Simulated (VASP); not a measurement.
# PbS: convergence with the plane-wave cutoff and smearing, part 3 of 4

Aim: find what the plane-wave cutoff and smearing change for PbS, and what they cost. The series runs use LDA. The start is a computed cell from the Materials Project.

VASP 6.6.1; LDA; plane waves and PAW (Pb_d, S).

Still holding for the runs below: Spin-orbit coupling is off here; with elements this heavy it splits and shifts levels by tenths of an eV or more.

So far. Step 11 (Smearing: ISMEAR = -1, SIGMA = 0.01): The series starts at -5.0046 eV an atom and -3.55 GPa, after 12 cycles in 23 s. The entropy term T·S comes to 0.00 meV an atom in size. Step 12 (Smearing: ISMEAR = -1, SIGMA = 0.05): Against the run before the energy at zero width moves by +0.04 meV an atom and the pressure by -0.01 GPa, after 12 cycles in 23 s. The entropy term T·S comes to 0.18 meV an atom in size.

## Step 13: Smearing: ISMEAR = -1, SIGMA = 0.1

File INCAR:

```
SYSTEM = PbS
PREC = Accurate
ENCUT = 400
EDIFF = 1E-06
NELM = 100
ISMEAR = -1
SIGMA = 0.1
LREAL = .FALSE.
ALGO = Normal
GGA = CA
NBANDS = 49
LORBIT = 11
LWAVE = .FALSE.
LCHARG = .FALSE.
KPAR = 4
NCORE = 2
ISIF = 2
```

File POSCAR:

```
PbS
1.0
    8.4331939300      0.0000000000      0.0000000000
    0.0000000000      4.2305071600      0.0000000000
    0.0000000000      0.0000000000      5.9824948000
Pb S
4 4
Direct
    0.1237649400      0.7500000000      0.7500887600
    0.6237649400      0.7500000000      0.7499112400
    0.8762350600      0.2500000000      0.2499112400
    0.3762350600      0.2500000000      0.2500887600
    0.8747563400      0.2500000000      0.7509490300
    0.3747563400      0.2500000000      0.7490509700
    0.1252436600      0.7500000000      0.2490509700
    0.6252436600      0.7500000000      0.2509490300
```

File KPOINTS:

```
Automatic mesh
0
Gamma
3 5 4
0 0 0
```

The projector-augmented-wave data sets are Pb_d and S (PBE family, release 64).

Launch:

```console
$ mpirun -np 8 vasp_std
```

Output:

```text
[... set-up lines as in an earlier step ...]
 entering main loop
       N       E                     dE             d eps       ncg     rms          rms(c)
DAV:   1     0.859499730957E+03    0.85950E+03   -0.31475E+04  1764   0.146E+03
DAV:   2     0.775038699884E+02   -0.78200E+03   -0.75625E+03  1823   0.433E+02
DAV:   3    -0.348604819686E+02   -0.11236E+03   -0.10717E+03  2336   0.192E+02
DAV:   4    -0.416069901035E+02   -0.67465E+01   -0.66590E+01  2215   0.479E+01
[...]
DAV:  10    -0.400395980717E+02   -0.20311E-03   -0.13536E-03  2217   0.177E-01    0.382E-02
DAV:  11    -0.400396168087E+02   -0.18737E-04   -0.93607E-05  2478   0.511E-02    0.112E-02
DAV:  12    -0.400396176785E+02   -0.86976E-06   -0.84775E-06  1756   0.994E-03
   1 F= -.40039618E+02 E0= -.40035459E+02  d E =-.831704E-02
```

Elapsed: 24 s, on 8 MPI ranks of Intel Xeon Platinum 8488C (Sapphire Rapids), shared host; peak memory 1.5 GiB.

From OUTCAR (step 13):

```text
  Total       -4.8920031     -5.0368549     -4.4083702      0.0000000      0.0000000      0.0000000
  in kB      -36.7223494    -37.8096944    -33.0919066      0.0000000      0.0000000      0.0000000
  external PRESSURE =     -35.8746501 kB  Pullay stress =       0.0000000 kB

 POSITION                                       TOTAL-FORCE (eV/Angst)
 -----------------------------------------------------------------------------------
      1.04373      3.17288      4.48740         0.009075      0.000000     -0.000062
      5.26033      3.17288      4.48634         0.009075      0.000000      0.000062
      7.38946      1.05763      1.49509        -0.009075     -0.000000      0.000062
      3.17286      1.05763      1.49615        -0.009075     -0.000000     -0.000062
      7.37699      1.05763      4.49255         0.003820      0.000000     -0.006331
      3.16039      1.05763      4.48119         0.003820     -0.000000      0.006331
      1.05620      3.17288      1.48995        -0.003820      0.000000      0.006331
      5.27280      3.17288      1.50130        -0.003820     -0.000000     -0.006331
 -----------------------------------------------------------------------------------
    total drift:                                0.000000     -0.000000     -0.000000

  FREE ENERGIE OF THE ION-ELECTRON SYSTEM (eV)
  ---------------------------------------------------
  free  energy   TOTEN  =       -40.0396176785 eV

  energy  without entropy=      -40.0313006424  energy(sigma->0) =      -40.03545916

[... 2 parts as in an earlier step ...]

[... 1 further part left out ...]
[key lines of the parts left out:]
E-fermi :   5.3655
```

Against the run before the energy at zero width moves by +0.08 meV an atom and the pressure by -0.02 GPa, after 12 cycles in 24 s. The entropy term T·S comes to 1.04 meV an atom in size.

## Step 14: Smearing: ISMEAR = -1, SIGMA = 0.2

INCAR: that of step 13 with these lines changed.

```diff
@@ -6,3 +6,3 @@
 ISMEAR = -1
-SIGMA = 0.1
+SIGMA = 0.2
 LREAL = .FALSE.
```

POSCAR is that of step 13.

KPOINTS is that of step 13.

Launch:

```console
$ mpirun -np 8 vasp_std
```

Output:

```text
[... set-up lines as in an earlier step ...]
 entering main loop
       N       E                     dE             d eps       ncg     rms          rms(c)
DAV:   1     0.859405889492E+03    0.85941E+03   -0.31475E+04  1764   0.146E+03
DAV:   2     0.773824450355E+02   -0.78202E+03   -0.75640E+03  1823   0.433E+02
DAV:   3    -0.348743264794E+02   -0.11226E+03   -0.10713E+03  2336   0.192E+02
DAV:   4    -0.416144992435E+02   -0.67402E+01   -0.66540E+01  2215   0.478E+01
[...]
DAV:  10    -0.400596581502E+02   -0.19187E-03   -0.12714E-03  2265   0.174E-01    0.394E-02
DAV:  11    -0.400596772139E+02   -0.19064E-04   -0.90032E-05  2430   0.503E-02    0.119E-02
DAV:  12    -0.400596780675E+02   -0.85363E-06   -0.87244E-06  1764   0.105E-02
   1 F= -.40059678E+02 E0= -.40021545E+02  d E =-.762659E-01
```

Run time: 19 s. Hardware: 8 MPI ranks; peak memory 1.4 GiB; 1.7 min of CPU time.

Parts of OUTCAR (step 14):

```text
  Total       -4.9656665     -5.0566940     -4.4494945      0.0000000     -0.0000000      0.0000000
  in kB      -37.2753113    -37.9586193    -33.4006103      0.0000000     -0.0000000      0.0000000
  external PRESSURE =     -36.2115136 kB  Pullay stress =       0.0000000 kB

 POSITION                                       TOTAL-FORCE (eV/Angst)
 -----------------------------------------------------------------------------------
      1.04373      3.17288      4.48740         0.009393     -0.000000     -0.000153
      5.26033      3.17288      4.48634         0.009393     -0.000000      0.000153
      7.38946      1.05763      1.49509        -0.009393     -0.000000      0.000153
      3.17286      1.05763      1.49615        -0.009393      0.000000     -0.000153
      7.37699      1.05763      4.49255         0.003876     -0.000000     -0.006240
      3.16039      1.05763      4.48119         0.003876     -0.000000      0.006240
      1.05620      3.17288      1.48995        -0.003876      0.000000      0.006240
      5.27280      3.17288      1.50130        -0.003876      0.000000     -0.006240
 -----------------------------------------------------------------------------------
    total drift:                                0.000000     -0.000000     -0.000000

  FREE ENERGIE OF THE ION-ELECTRON SYSTEM (eV)
  ---------------------------------------------------
  free  energy   TOTEN  =       -40.0596780675 eV

  energy  without entropy=      -39.9834121420  energy(sigma->0) =      -40.02154510

[... 2 parts as in an earlier step ...]

[... 1 further part left out ...]
[key lines of the parts left out:]
E-fermi :   5.4188
```

Against the run before the energy at zero width moves by +1.74 meV an atom and the pressure by -0.03 GPa, after 12 cycles in 19 s. The entropy term T·S comes to 9.53 meV an atom in size.

## Step 15: Smearing: ISMEAR = -1, SIGMA = 0.5

INCAR: that of step 14 with these lines changed.

```diff
@@ -6,3 +6,3 @@
 ISMEAR = -1
-SIGMA = 0.2
+SIGMA = 0.5
 LREAL = .FALSE.
```

POSCAR is that of step 14.

KPOINTS is that of step 14.

Launch:

```console
$ mpirun -np 8 vasp_std
```

Output:

```text
[... set-up lines as in an earlier step ...]
 entering main loop
       N       E                     dE             d eps       ncg     rms          rms(c)
DAV:   1     0.858749965877E+03    0.85875E+03   -0.31475E+04  1764   0.146E+03
DAV:   2     0.764821877552E+02   -0.78227E+03   -0.75739E+03  1823   0.433E+02
DAV:   3    -0.352321641616E+02   -0.11171E+03   -0.10707E+03  2336   0.192E+02
DAV:   4    -0.419416796513E+02   -0.67095E+01   -0.66199E+01  2215   0.478E+01
[...]
DAV:  18    -0.405728326193E+02   -0.12896E-05   -0.12874E-05  1192   0.784E-04    0.136E-04
DAV:  19    -0.405728337005E+02   -0.10811E-05   -0.10785E-05  1200   0.518E-04    0.582E-05
DAV:  20    -0.405728346076E+02   -0.90712E-06   -0.90565E-06  1166   0.348E-04
   1 F= -.40572835E+02 E0= -.39698077E+02  d E =-.174952E+01
```

Run time: 29 s. Hardware: 8 MPI ranks; peak memory 1.5 GiB.

From OUTCAR (step 15):

```text
  Total       -4.5296963     -4.6327921     -4.2522261      0.0000000     -0.0000000      0.0000000
  in kB      -34.0026541    -34.7765540    -31.9197943      0.0000000     -0.0000000      0.0000000
  external PRESSURE =     -33.5663341 kB  Pullay stress =       0.0000000 kB

 POSITION                                       TOTAL-FORCE (eV/Angst)
 -----------------------------------------------------------------------------------
      1.04373      3.17288      4.48740         0.010939      0.000000     -0.001426
      5.26033      3.17288      4.48634         0.010939      0.000000      0.001426
      7.38946      1.05763      1.49509        -0.010939     -0.000000      0.001426
      3.17286      1.05763      1.49615        -0.010939     -0.000000     -0.001426
      7.37699      1.05763      4.49255         0.001380      0.000000     -0.005026
      3.16039      1.05763      4.48119         0.001380      0.000000      0.005026
      1.05620      3.17288      1.48995        -0.001380      0.000000      0.005026
      5.27280      3.17288      1.50130        -0.001380      0.000000     -0.005026
 -----------------------------------------------------------------------------------
    total drift:                                0.000000     -0.000000     -0.000000

  FREE ENERGIE OF THE ION-ELECTRON SYSTEM (eV)
  ---------------------------------------------------
  free  energy   TOTEN  =       -40.5728346076 eV

  energy  without entropy=      -38.8233195503  energy(sigma->0) =      -39.69807708

[... 2 parts as in an earlier step ...]

[... 1 further part left out ...]
[key lines of the parts left out:]
E-fermi :   5.5101
```

Against the run before the energy at zero width moves by +40.43 meV an atom and the pressure by +0.26 GPa, after 20 cycles in 29 s. The entropy term T·S comes to 218.69 meV an atom in size.

## Step 16: Smearing: ISMEAR = 1, SIGMA = 0.01

INCAR: that of step 15 with these lines changed.

```diff
@@ -5,4 +5,4 @@
 NELM = 100
-ISMEAR = -1
-SIGMA = 0.5
+ISMEAR = 1
+SIGMA = 0.01
 LREAL = .FALSE.
```

POSCAR is that of step 15.

KPOINTS is that of step 15.

Launch:

```console
$ mpirun -np 8 vasp_std
```

Output:

```text
[... set-up lines as in an earlier step ...]
 entering main loop
       N       E                     dE             d eps       ncg     rms          rms(c)
DAV:   1     0.859532035855E+03    0.85953E+03   -0.31475E+04  1764   0.146E+03
DAV:   2     0.775494823942E+02   -0.78198E+03   -0.75633E+03  1823   0.433E+02
DAV:   3    -0.348570163706E+02   -0.11241E+03   -0.10714E+03  2336   0.192E+02
DAV:   4    -0.416066648073E+02   -0.67496E+01   -0.66550E+01  2215   0.479E+01
[...]
DAV:  10    -0.400364335977E+02   -0.18896E-03   -0.13765E-03  2168   0.172E-01    0.378E-02
DAV:  11    -0.400364517781E+02   -0.18180E-04   -0.94375E-05  2534   0.532E-02    0.108E-02
DAV:  12    -0.400364525419E+02   -0.76378E-06   -0.62054E-06  1749   0.881E-03
   1 F= -.40036453E+02 E0= -.40036459E+02  d E =0.193264E-04
```

Run time: 18 s. Hardware: 8 MPI ranks; peak memory 1.5 GiB.

OUTCAR, selected parts (step 16):

```text
  Total       -4.8365089     -5.0024665     -4.3638121      0.0000000      0.0000000      0.0000000
  in kB      -36.3057760    -37.5515548    -32.7574261      0.0000000      0.0000000      0.0000000
  external PRESSURE =     -35.5382523 kB  Pullay stress =       0.0000000 kB

 POSITION                                       TOTAL-FORCE (eV/Angst)
 -----------------------------------------------------------------------------------
      1.04373      3.17288      4.48740         0.008611     -0.000000     -0.000015
      5.26033      3.17288      4.48634         0.008611     -0.000000      0.000015
      7.38946      1.05763      1.49509        -0.008611      0.000000      0.000015
      3.17286      1.05763      1.49615        -0.008611     -0.000000     -0.000015
      7.37699      1.05763      4.49255         0.003527      0.000000     -0.006302
      3.16039      1.05763      4.48119         0.003527      0.000000      0.006302
      1.05620      3.17288      1.48995        -0.003527      0.000000      0.006302
      5.27280      3.17288      1.50130        -0.003527      0.000000     -0.006302
 -----------------------------------------------------------------------------------
    total drift:                                0.000000     -0.000000     -0.000000

  FREE ENERGIE OF THE ION-ELECTRON SYSTEM (eV)
  ---------------------------------------------------
  free  energy   TOTEN  =       -40.0364525419 eV

  energy  without entropy=      -40.0364718682  energy(sigma->0) =      -40.03645898

[... 2 parts as in an earlier step ...]

[... 1 further part left out ...]
[key lines of the parts left out:]
E-fermi :   5.2290
```

Methfessel-Paxton smearing is not meant for a cell with a gap.

Against the first of the series the energy at zero width stays within 0.01 meV an atom and the pressure within 0.01 GPa, after 12 cycles in 18 s. The entropy term T·S comes to 0.00 meV an atom in size.

## Step 17: Smearing: ISMEAR = 1, SIGMA = 0.05

INCAR: that of step 16 with these lines changed.

```diff
@@ -6,3 +6,3 @@
 ISMEAR = 1
-SIGMA = 0.01
+SIGMA = 0.05
 LREAL = .FALSE.
```

POSCAR is that of step 16.

KPOINTS is that of step 16.

Launch:

```console
$ mpirun -np 8 vasp_std
```

Output:

```text
[... set-up lines as in an earlier step ...]
 entering main loop
       N       E                     dE             d eps       ncg     rms          rms(c)
DAV:   1     0.859532411411E+03    0.85953E+03   -0.31475E+04  1764   0.146E+03
DAV:   2     0.775481243122E+02   -0.78198E+03   -0.75632E+03  1823   0.433E+02
DAV:   3    -0.348569528413E+02   -0.11241E+03   -0.10716E+03  2336   0.192E+02
DAV:   4    -0.416065826978E+02   -0.67496E+01   -0.66546E+01  2215   0.479E+01
[...]
DAV:  10    -0.400363562920E+02   -0.20829E-03   -0.13765E-03  2168   0.172E-01    0.378E-02
DAV:  11    -0.400363744729E+02   -0.18181E-04   -0.94375E-05  2534   0.532E-02    0.108E-02
DAV:  12    -0.400363752359E+02   -0.76300E-06   -0.62054E-06  1749   0.881E-03
   1 F= -.40036375E+02 E0= -.40036407E+02  d E =0.966318E-04
```

Elapsed: 21 s, on 8 MPI ranks; peak memory 1.4 GiB.

Parts of OUTCAR (step 17):

```text
  Total       -4.8365090     -5.0024665     -4.3638121      0.0000000      0.0000000      0.0000000
  in kB      -36.3057764    -37.5515547    -32.7574264      0.0000000      0.0000000      0.0000000
  external PRESSURE =     -35.5382525 kB  Pullay stress =       0.0000000 kB

 POSITION                                       TOTAL-FORCE (eV/Angst)
 -----------------------------------------------------------------------------------
      1.04373      3.17288      4.48740         0.008611      0.000000     -0.000015
      5.26033      3.17288      4.48634         0.008611      0.000000      0.000015
      7.38946      1.05763      1.49509        -0.008611     -0.000000      0.000015
      3.17286      1.05763      1.49615        -0.008611     -0.000000     -0.000015
      7.37699      1.05763      4.49255         0.003527     -0.000000     -0.006302
      3.16039      1.05763      4.48119         0.003527      0.000000      0.006302
      1.05620      3.17288      1.48995        -0.003527     -0.000000      0.006302
      5.27280      3.17288      1.50130        -0.003527     -0.000000     -0.006302
 -----------------------------------------------------------------------------------
    total drift:                                0.000000     -0.000000     -0.000000

  FREE ENERGIE OF THE ION-ELECTRON SYSTEM (eV)
  ---------------------------------------------------
  free  energy   TOTEN  =       -40.0363752359 eV

  energy  without entropy=      -40.0364718676  energy(sigma->0) =      -40.03640745

[... 2 parts as in an earlier step ...]

[... 1 further part left out ...]
[key lines of the parts left out:]
E-fermi :   5.2627
```

Against the run before the energy at zero width moves by +0.01 meV an atom while the pressure stays within 0.01 GPa, after 12 cycles in 21 s. The entropy term T·S comes to 0.01 meV an atom in size.

## Step 18: Smearing: ISMEAR = 1, SIGMA = 0.1

INCAR: that of step 17 with these lines changed.

```diff
@@ -6,3 +6,3 @@
 ISMEAR = 1
-SIGMA = 0.05
+SIGMA = 0.1
 LREAL = .FALSE.
```

POSCAR is that of step 17.

KPOINTS is that of step 17.

Launch:

```console
$ mpirun -np 8 vasp_std
```

Output:

```text
[... set-up lines as in an earlier step ...]
 entering main loop
       N       E                     dE             d eps       ncg     rms          rms(c)
DAV:   1     0.859532284472E+03    0.85953E+03   -0.31475E+04  1764   0.146E+03
DAV:   2     0.775462456556E+02   -0.78199E+03   -0.75627E+03  1823   0.433E+02
DAV:   3    -0.348569023394E+02   -0.11240E+03   -0.10718E+03  2336   0.192E+02
DAV:   4    -0.416064845170E+02   -0.67496E+01   -0.66563E+01  2215   0.479E+01
[...]
DAV:  10    -0.400362444543E+02   -0.20771E-03   -0.13633E-03  2168   0.168E-01    0.378E-02
DAV:  11    -0.400362621939E+02   -0.17740E-04   -0.93075E-05  2550   0.541E-02    0.109E-02
DAV:  12    -0.400362629102E+02   -0.71634E-06   -0.53187E-06  1741   0.843E-03
   1 F= -.40036263E+02 E0= -.40036393E+02  d E =0.391242E-03
```

The job ended after 20 s (8 MPI ranks; peak memory 1.5 GiB).

OUTCAR, selected parts (step 18):

```text
  Total       -4.8341503     -5.0009018     -4.3618136      0.0000000     -0.0000000      0.0000000
  in kB      -36.2880709    -37.5398091    -32.7424241      0.0000000     -0.0000000      0.0000000
  external PRESSURE =     -35.5234347 kB  Pullay stress =       0.0000000 kB

 POSITION                                       TOTAL-FORCE (eV/Angst)
 -----------------------------------------------------------------------------------
      1.04373      3.17288      4.48740         0.008589     -0.000000     -0.000013
      5.26033      3.17288      4.48634         0.008589      0.000000      0.000013
      7.38946      1.05763      1.49509        -0.008589     -0.000000      0.000013
      3.17286      1.05763      1.49615        -0.008589      0.000000     -0.000013
      7.37699      1.05763      4.49255         0.003513     -0.000000     -0.006301
      3.16039      1.05763      4.48119         0.003513      0.000000      0.006301
      1.05620      3.17288      1.48995        -0.003513     -0.000000      0.006301
      5.27280      3.17288      1.50130        -0.003513     -0.000000     -0.006301
 -----------------------------------------------------------------------------------
    total drift:                                0.000000     -0.000000     -0.000000

  FREE ENERGIE OF THE ION-ELECTRON SYSTEM (eV)
  ---------------------------------------------------
  free  energy   TOTEN  =       -40.0362629102 eV

  energy  without entropy=      -40.0366541525  energy(sigma->0) =      -40.03639332

[... 2 parts as in an earlier step ...]

[... 1 further part left out ...]
[key lines of the parts left out:]
E-fermi :   5.4147
```

Against the run before the energy at zero width stays within 0.01 meV an atom and the pressure within 0.01 GPa, after 12 cycles in 20 s. The entropy term T·S comes to 0.05 meV an atom in size.

[end of part 3 of 4]

[Lines on the potential files, build, host, timing and source positions are cut from VASP's logs without a mark.]

[Logs are printed without paths, hosts, clocks, repeated set-up lines and the standing remarks that a program may print on its own settings, such as how far it seeks lower states.]

[Hosts, paths, dates, database ids (printed as entryN), source tags and the programs' standing remarks are cut or masked in the printed files.]

[A measured line is paired with the nearest computed mode of its activity, which favours agreement.]

[In band tables of VASP the shares of atoms and orbitals are scaled to a sum of 1 inside the atoms' spheres.]
